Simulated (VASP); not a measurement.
# AlRh (Pm-3m) in VASP: notebook, part 2 of 2

VASP 6.6.1.

## Step 3: Single point, PBEsol

This run uses another cell than the first one, of 12.35 Å³/atom.

INCAR reads:

```
SYSTEM = AlRh
ALGO = Normal ; EDIFF = 1E-6
ENCUT = 520 ; GGA = PS
ISIF = 2 ; ISMEAR = -1
LASPH = .TRUE. ; LCHARG = .FALSE.
LREAL = .FALSE. ; LWAVE = .FALSE.
NBANDS = 16 ; NELM = 100
PREC = Accurate ; SIGMA = 0.08
```

KPOINTS reads:

```
k-points
0
G
  16 16 16
  0 0 0
```

POSCAR reads:

```
AlRh
1.0
    2.9120138070      0.0000000000      0.0000000000
    0.0000000000      2.9120138070      0.0000000000
    0.0000000000      0.0000000000      2.9120138070
Al Rh
1 1
Direct
    0.0000000000      0.0000000000      0.0000000000
    0.5000000000      0.5000000000      0.5000000000
```

Potentials or basis: VASP PAW PBE potentials, release 64 (Al, Rh_pv).

The run is started by

```sh
$ cat potpaw_PBE.64/Al/POTCAR potpaw_PBE.64/Rh_pv/POTCAR > POTCAR
$ mpirun -np 1 vasp_std > vasp.out
```

OUTCAR:

```text
SYSTEM = AlRh
   EDIFF = 1E-6
   ENCUT = 520
   GGA = PS
   ISIF = 2
   ISMEAR = -1
   LASPH = .TRUE.
   LREAL = .FALSE.
   NELM = 100
   PREC = Accurate

 ion  position               nearest neighbor table
   1  0.000  0.000  0.000-   2 2.52   2 2.52   2 2.52   2 2.52   2 2.52   2 2.52   2 2.52   2 2.52

   2  0.500  0.500  0.500-   1 2.52   1 2.52   1 2.52   1 2.52   1 2.52   1 2.52   1 2.52   1 2.52

  LATTYP: Found a simple cubic cell.
 ALAT       =     2.9120138070

  Lattice vectors:

 A1 = (   2.9120138070,   0.0000000000,   0.0000000000)
 A2 = (   0.0000000000,   2.9120138070,   0.0000000000)
 A3 = (   0.0000000000,   0.0000000000,   2.9120138070)

Analysis of symmetry for initial positions (statically):
=====================================================================
 Subroutine PRICEL returns:
 Original cell was already a primitive cell.

 Routine SETGRP: Setting up the symmetry group for a
 simple cubic supercell.

 Subroutine GETGRP returns: Found 48 space group operations
 (whereof 48 operations were pure point group operations)
 out of a pool of 48 trial point group operations.

The static configuration has the point symmetry O_h .

Analysis of symmetry for dynamics (positions and initial velocities):
=====================================================================
 Subroutine PRICEL returns:
 Original cell was already a primitive cell.

 Routine SETGRP: Setting up the symmetry group for a
 simple cubic supercell.

 Subroutine GETGRP returns: Found 48 space group operations
 (whereof 48 operations were pure point group operations)
 out of a pool of 48 trial point group operations.

The dynamic configuration has the point symmetry O_h .

 Subroutine INISYM returns: Found 48 space group operations
 (whereof 48 operations are pure point group operations),
 and found     1 'primitive' translations

----------------------------------------------------------------------------------------

                                     Primitive cell

  volume of cell :      24.6934

  direct lattice vectors                    reciprocal lattice vectors
     2.912013807  0.000000000  0.000000000     0.343404965  0.000000000  0.000000000
     0.000000000  2.912013807  0.000000000     0.000000000  0.343404965  0.000000000
     0.000000000  0.000000000  2.912013807     0.000000000  0.000000000  0.343404965

  length of vectors
     2.912013807  2.912013807  2.912013807     0.343404965  0.343404965  0.343404965

  position of ions in fractional coordinates (direct lattice)
     0.000000000  0.000000000  0.000000000
     0.500000000  0.500000000  0.500000000

  ion indices of the primitive-cell ions
   primitive index   ion index
                 1           1
                 2           2

----------------------------------------------------------------------------------------

 KPOINTS: k-points

Automatic generation of k-mesh.
 Grid dimensions read from file:
 generate k-points for:   16   16   16

 Generating k-lattice:

  Cartesian coordinates                     Fractional coordinates (reciprocal lattice)
     0.021462810  0.000000000  0.000000000     0.062500000  0.000000000  0.000000000
     0.000000000  0.021462810  0.000000000     0.000000000  0.062500000  0.000000000
     0.000000000  0.000000000  0.021462810     0.000000000  0.000000000  0.062500000

  Length of vectors
     0.021462810  0.021462810  0.021462810

  Shift w.r.t. Gamma in fractional coordinates (k-lattice)
     0.000000000  0.000000000  0.000000000

 Subroutine IBZKPT returns following result:
 ===========================================

 Found    165 irreducible k-points:

 Following reciprocal coordinates:
            Coordinates               Weight
  0.000000  0.000000  0.000000      1.000000
  0.062500  0.000000  0.000000      6.000000
  0.125000  0.000000  0.000000      6.000000
  0.187500  0.000000  0.000000      6.000000
  0.250000  0.000000  0.000000      6.000000
  0.312500  0.000000  0.000000      6.000000
[... 16 lines left out ...]
  0.437500  0.125000  0.000000     24.000000
  0.500000  0.125000  0.000000     12.000000
 [... further k-points ...]
   k-points           NKPTS =    165   k-points in BZ     NKDIM =    165   number of bands    NBANDS=     16
   number of dos      NEDOS =    301   number of ions     NIONS =      2
   total plane-waves  NPLWV =  13824
   dimension x,y,z NGX =    24 NGY =   24 NGZ =   24
   dimension x,y,z NGXF=    48 NGYF=   48 NGZF=   48
   ions per type =               1   1
   NGX,Y,Z   is equivalent  to a cutoff of  13.70, 13.70, 13.70 a.u.
   NGXF,Y,Z  is equivalent  to a cutoff of  27.40, 27.40, 27.40 a.u.
 SYSTEM =  AlRh
   PREC   = accura    normal or accurate (medium, high low for compatibility)
   ISTART =      0    job   : 0-new  1-cont  2-samecut
   ICHARG =      2    charge: 1-file 2-atom 10-const
   ISPIN  =      1    spin polarized calculation?
   LNONCOLLINEAR =      F non collinear calculations
   LSORBIT =      F    spin-orbit coupling
   LASPH  =      T    aspherical Exc in radial PAW
   ENCUT  =  520.0 eV  38.22 Ry    6.18 a.u.   5.41  5.41  5.41*2*pi/ulx,y,z
   NELM   =    100;   NELMIN=  2; NELMDL= -5     # of ELM steps
   EDIFF  = 0.1E-05   stopping-criterion for ELM
   LREAL  =      F    real-space projection
   EDIFFG = 0.1E-04   stopping-criterion for IOM
   NSW    =      0    number of steps for IOM
   IBRION =     -1    ionic relax: 0-MD 1-quasi-New 2-CG
   NFREE  =      0    steps in history (QN), initial steepest desc. (CG)
   ISIF   =      2    stress and relaxation
   ISYM   =      2    0-nonsym 1-usesym 2-fastsym
   POTIM  = 0.5000    time-step for ionic-motion
   TEBEG  =    0.0;   TEEND  =   0.0 temperature during run
   PSTRESS=    0.0 pullay stress
   NELECT =      18.0000    total number of electrons
   NUPDOWN=      -1.0000    fix difference up-down
   EMIN   =  10.00;   EMAX   =-10.00  energy-range for DOS
   EFERMI =   0.00;   METHOD = LEGACY
   ISMEAR =    -1;   SIGMA  =   0.08  broadening in eV -4-tet -1-fermi 0-gaus
   EFERMI_NEDOS =   21; number of points for ismear=-14 and -15
   IALGO  =     38    algorithm
   IMIX   =      4    mixing-type and parameters
     AMIX     =   0.40;   BMIX     =  1.00
     AMIX_MAG =   1.60;   BMIX_MAG =  1.00
  volume/ion in A,a.u.               =      12.35        83.32
  Fermi-wavevector in a.u.,A,eV,Ry     =   1.473349  2.784225 29.534937  2.170757
  Thomas-Fermi vector in A             =   2.588253
   LORBIT       =      0    0 simple, 1 ext, 2 COOP (PROOUT), +10 PAW based schemes
   GGA     = PS    functional components
   LHFCALC =     F    Hartree Fock is set to
   AEXX    =    0.0000 exact exchange contribution
   IVDW    =     0    specifies the selected vdW correction
   LEPSILON=     F    determine dielectric tensor
   LRPA    =     F    only Hartree local field effects (RPA)
 non-spin polarized calculation
  energy-cutoff  :      520.00
  volume of cell :       24.69
 maximum number of plane-waves:       691
 NGX is ok and might be reduce to    24
   NGX = 11   NGY = 11   NGZ = 11

 number of electron      18.0000003 magnetization

 Free energy of the ion-electron system (eV)
  ---------------------------------------------------
  ext. energy  EPLUGINS =         0.00000000
  ---------------------------------------------------
  free energy    TOTEN  =       -14.34479019 eV

  energy without entropy =      -14.33455303  energy(sigma->0) =      -14.33967161

 E-fermi :  12.6765     XC(G=0): -13.1227

 val. band max:       12.6731410889   @ k =   0.5000   0.4375   0.1875
 cond. band min:      12.7046796168   @ k =   0.5000   0.3750   0.1250
 fundamental gap:      0.0315385279
 Fermi energy:        12.6765380982

 k-point     1 :       0.0000    0.0000    0.0000
  band No.  band energies     occupation
      1     -34.2326      2.00000
      2     -34.2326      2.00000
      3     -34.2326      2.00000
      4       1.2437      2.00000
      5       7.1403      2.00000
      6       7.1403      2.00000
[... 8 lines left out ...]
     15      27.6589      0.00000
     16      32.2187      0.00000
[... 419 lines left out ...]
 k-point    24 :       0.5000    0.1250    0.0000
  band No.  band energies     occupation
      1     -34.4223      2.00000
      2     -34.2438      2.00000
      3     -34.2139      2.00000
      4       5.4192      2.00000
      5       5.6144      2.00000
      6       8.0778      2.00000
[... 8 lines left out ...]
     15      24.5394      0.00000
     16      27.4178      0.00000

 [... further k-points ...]
[... 5 lines left out ...]
  --------------------------------------------------------------------------------------
  -------------------------------------------------------------------------------------
  Total        2.3307313      2.3307313      2.3307313      0.0000000     -0.0000000      0.0000000
  in kB      151.2246174    151.2246174    151.2246174      0.0000000     -0.0000000      0.0000000
  external PRESSURE =     151.2246174 kB  Pullay stress =       0.0000000 kB

 VOLUME and BASIS-vectors are now :
 -----------------------------------------------------------------------------
  energy-cutoff  :      520.00
  volume of cell :       24.69
      direct lattice vectors                 reciprocal lattice vectors
     2.912013807  0.000000000  0.000000000     0.343404965  0.000000000  0.000000000
     0.000000000  2.912013807  0.000000000     0.000000000  0.343404965  0.000000000
     0.000000000  0.000000000  2.912013807     0.000000000  0.000000000  0.343404965

 POSITION                                       TOTAL-FORCE (eV/Angst)
 -----------------------------------------------------------------------------------
      0.00000      0.00000      0.00000         0.000000      0.000000      0.000000
      1.45601      1.45601      1.45601         0.000000      0.000000      0.000000
 -----------------------------------------------------------------------------------
    total drift:                                0.000000     -0.000000     -0.000000

  FREE ENERGIE OF THE ION-ELECTRON SYSTEM (eV)
  ---------------------------------------------------
  free  energy   TOTEN  =       -14.3447901869 eV

  energy  without entropy=      -14.3345530288  energy(sigma->0) =      -14.33967161
```

OSZICAR:

```text
N       E                     dE             d eps       ncg     rms          rms(c)
DAV:   1     0.130725404109E+03    0.13073E+03   -0.10441E+04  5400   0.113E+03
DAV:   2    -0.128546923700E+02   -0.14358E+03   -0.13784E+03  6048   0.322E+02
DAV:   3    -0.150195158426E+02   -0.21648E+01   -0.21621E+01  6392   0.423E+01
DAV:   4    -0.150349003028E+02   -0.15384E-01   -0.15384E-01  6344   0.371E+00
DAV:   5    -0.150351563409E+02   -0.25604E-03   -0.25604E-03  6544   0.475E-01    0.128E+01
DAV:   6    -0.144664958354E+02    0.56866E+00   -0.24654E+00  5544   0.186E+01    0.273E+00
DAV:   7    -0.143658174650E+02    0.10068E+00   -0.24263E-01  5624   0.616E+00    0.248E+00
DAV:   8    -0.143451212319E+02    0.20696E-01   -0.16598E-02  6544   0.979E-01    0.281E-01
DAV:   9    -0.143448072257E+02    0.31401E-03   -0.37713E-04  7040   0.141E-01    0.151E-01
DAV:  10    -0.143447925290E+02    0.14697E-04   -0.27525E-05  6376   0.600E-02    0.136E-02
DAV:  11    -0.143447906299E+02    0.18990E-05   -0.17297E-06  4904   0.166E-02    0.547E-03
DAV:  12    -0.143447901869E+02    0.44309E-06   -0.91639E-08  3160   0.344E-03
   1 F= -.14344790E+02 E0= -.14339672E+02  d E =-.102372E-01
```

Run time: 64 s. Hardware: 1 thread of AMD EPYC 7R13, shared host; peak memory 0.16 GiB.

Results:

| Quantity | Value |
| --- | --- |
| Free energy | -14.3448 eV |
| Pressure | 15.1 GPa |
| Band gap on the k mesh | zero (bands 9 and 10 overlap by 2.80 eV) |

Caveat: the cell stands under pressure; the PAW data sets were made with another functional, which shifts forces and pressure a little.

## Step 4: Single point, PBEsol

This run uses another cell than the first one, of 12.58 Å³/atom.

INCAR reads:

```
SYSTEM = AlRh
PREC     = Accurate       ! precision mode
ENCUT    = 520            ! plane-wave cutoff, eV
EDIFF    = 1E-6           ! SCF threshold, eV
ISMEAR   = -1             ! smearing method
SIGMA    = 0.08           ! smearing width, eV
LREAL    = .FALSE.        ! projectors in reciprocal space
LASPH    = .TRUE.         ! aspherical terms in the spheres
NELM     = 60             ! most SCF steps
ALGO     = Normal         ! electronic algorithm
ISIF     = 2              ! what is computed and relaxed
LWAVE    = .FALSE.        ! write WAVECAR
LCHARG   = .TRUE.         ! write CHGCAR
GGA      = PS             ! functional
LELF     = .TRUE.         ! ELF
LVHAR    = .TRUE.       
NBANDS   = 16             ! bands
```

KPOINTS reads:

```
Automatic mesh
0
G
  16 16 16
  0 0 0
```

POSCAR reads:

```
AlRh
1.0
    2.9302233230      0.0000000000      0.0000000000
    0.0000000000      2.9302233230      0.0000000000
    0.0000000000      0.0000000000      2.9302233230
Al Rh
1 1
Direct
    0.0000000000      0.0000000000      0.0000000000
    0.5000000000      0.5000000000      0.5000000000
```

Potentials or basis: VASP PAW PBE potentials, release 64 (Al, Rh_pv).

The run is started by

```sh
$ cat potpaw_PBE.64/Al/POTCAR potpaw_PBE.64/Rh_pv/POTCAR > POTCAR
$ mpirun -np 1 vasp_std > vasp.out
```

OUTCAR:

```text
SYSTEM = AlRh
   PREC = Accurate
   ENCUT = 520
   EDIFF = 1E-6
   ISMEAR = -1
   LREAL = .FALSE.
   LASPH = .TRUE.
   NELM = 60
   ISIF = 2
   GGA = PS

 ion  position               nearest neighbor table
   1  0.000  0.000  0.000-   2 2.54   2 2.54   2 2.54   2 2.54   2 2.54   2 2.54   2 2.54   2 2.54

   2  0.500  0.500  0.500-   1 2.54   1 2.54   1 2.54   1 2.54   1 2.54   1 2.54   1 2.54   1 2.54

  LATTYP: Found a simple cubic cell.
 ALAT       =     2.9302233230

  Lattice vectors:

[... 626 lines left out ...]
      3     -34.4721      2.00000
      4       5.2379      2.00000
      5       5.3888      2.00000
      6       7.8875      2.00000
[... 8 lines left out ...]
     15      24.0305      0.00000
     16      26.9496      0.00000

 [... further k-points ...]
[... 5 lines left out ...]
  --------------------------------------------------------------------------------------
  -------------------------------------------------------------------------------------
  Total        1.5890889      1.5890889      1.5890889     -0.0000000      0.0000000     -0.0000000
  in kB      101.1944306    101.1944306    101.1944306     -0.0000000      0.0000000     -0.0000000
  external PRESSURE =     101.1944306 kB  Pullay stress =       0.0000000 kB

 VOLUME and BASIS-vectors are now :
 -----------------------------------------------------------------------------
  energy-cutoff  :      520.00
  volume of cell :       25.16
      direct lattice vectors                 reciprocal lattice vectors
     2.930223323  0.000000000  0.000000000     0.341270917  0.000000000  0.000000000
     0.000000000  2.930223323  0.000000000     0.000000000  0.341270917  0.000000000
     0.000000000  0.000000000  2.930223323     0.000000000  0.000000000  0.341270917

 POSITION                                       TOTAL-FORCE (eV/Angst)
 -----------------------------------------------------------------------------------
      0.00000      0.00000      0.00000         0.000000      0.000000      0.000000
      1.46511      1.46511      1.46511         0.000000      0.000000      0.000000
 -----------------------------------------------------------------------------------
    total drift:                                0.000000     -0.000000     -0.000000

  FREE ENERGIE OF THE ION-ELECTRON SYSTEM (eV)
  ---------------------------------------------------
  free  energy   TOTEN  =       -14.3816079045 eV

  energy  without entropy=      -14.3710286193  energy(sigma->0) =      -14.37631826
```

OSZICAR:

```text
N       E                     dE             d eps       ncg     rms          rms(c)
DAV:   1     0.130669587159E+03    0.13067E+03   -0.10506E+04  5408   0.113E+03
DAV:   2    -0.128904657210E+02   -0.14356E+03   -0.13785E+03  6072   0.321E+02
DAV:   3    -0.150451938942E+02   -0.21547E+01   -0.21519E+01  6432   0.420E+01
DAV:   4    -0.150607602558E+02   -0.15566E-01   -0.15566E-01  6408   0.372E+00
DAV:   5    -0.150610268170E+02   -0.26656E-03   -0.26656E-03  6536   0.481E-01    0.123E+01
DAV:   6    -0.145085714233E+02    0.55246E+00   -0.24908E+00  5528   0.186E+01    0.266E+00
DAV:   7    -0.144027227916E+02    0.10585E+00   -0.25337E-01  5648   0.626E+00    0.237E+00
DAV:   8    -0.143819584187E+02    0.20764E-01   -0.17399E-02  6424   0.995E-01    0.275E-01
DAV:   9    -0.143816270337E+02    0.33139E-03   -0.39907E-04  6920   0.147E-01    0.145E-01
DAV:  10    -0.143816101481E+02    0.16886E-04   -0.30076E-05  6392   0.628E-02    0.963E-03
DAV:  11    -0.143816083913E+02    0.17568E-05   -0.17359E-06  4776   0.164E-02    0.508E-03
DAV:  12    -0.143816079045E+02    0.48688E-06   -0.98130E-08  3208   0.358E-03
   1 F= -.14381608E+02 E0= -.14376318E+02  d E =-.105793E-01
```

Run time: 67 s. Hardware: 1 thread of AMD EPYC 7R13, shared host; peak memory 0.16 GiB.

What came out:

```yaml
Free_energy: -14.3816 eV
Pressure: 10.1 GPa
Band_gap_on_the_k_mesh: zero (bands 9 and 10 overlap by 2.72 eV)
```

Caveat: the cell stands under pressure; the PAW data sets were made with another functional, which shifts forces and pressure a little.

## Step 5: The runs side by side

| task | cell | cutoff (eV) | gap on the mesh (eV) | pressure (GPa) |
| --- | --- | --- | --- | --- |
| relaxation of cell and atoms | relaxed from a = 2.977 Å, 2 atoms | 600 | none | 0.0 |
| single point | a = 2.912 Å, 2 atoms | 520 | none | 15.1 |
| single point | a = 2.930 Å, 2 atoms | 520 | none | 10.1 |

Alike in all rows: level PBEsol; potentials or basis VASP PAW PBE potentials, release 64 (Al, Rh_pv); no spin polarisation; k mesh 16 × 16 × 16; smearing fermi-dirac 0.08 eV.

Caveats: the PAW data sets were made with another functional, which shifts forces and pressure a little; the cell stands under pressure (at least some runs).

Total energies depend on the potentials used, so only differences within one code and one set of settings carry meaning.

The gap in the log of VASP goes by the Fermi energy; the results here count the filled bands.